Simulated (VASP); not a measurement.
Runs of VASP 6.6.1 on HfTe2. The cell holds a slab with vacuum, 6 atoms: a = 3.974 Å, b = 3.974 Å, c = 28.511 Å, α = 90.00°, β = 90.00°, γ = 120.00°. 

```tsv
task	level	spin	cell	cutoff (eV)	dipole correction	gap on the mesh (eV)	relaxed volume (Å³/atom)	work function (eV)
relaxation of cell and atoms	PBE	off	relaxed	600	-	none	65.01	-
relaxation of cell and atoms	PBE+D3(BJ)	off	relaxed	600	-	none	62.54	-
band structure	PBE+D3(BJ)	SOC, no magnetisation	P-3m1, 62.54 Å³/atom	520	yes	-	-	(a)
band structure	PBE+D3(BJ)	off	P-3m1, 62.54 Å³/atom	520	yes	-	-	4.79
```

Alike in all rows: potentials or basis VASP PAW PBE potentials, release 64 (Te, Hf_pv); k mesh 9 × 9 × 1; smearing gaussian 0.03 eV.

Problem. Fill in the values left out.

Solution. (a) 4.68.

Caveats: without dispersion, layers of such crystals drift apart on relaxing, which shifts levels and gaps (some runs); volumes and pressures include the vacuum (some runs); spin-orbit coupling is left out, which moves the levels of the heavy elements (some runs).

A k mesh can miss the band edges, and rows without SOC leave out spin-orbit coupling on Hf, Te.

A gap of «none» marks a metal or a gap under the smearing width.

Cost: 4 timed runs behind this (inputs of 6 atoms) took 4.7 to 28 min of wall time each, on 1 to 2 MPI ranks of Intel Xeon 6975P-C (Granite Rapids) or Intel Xeon Platinum 8559C (Emerald Rapids). The hosts were shared, so the times are rough.
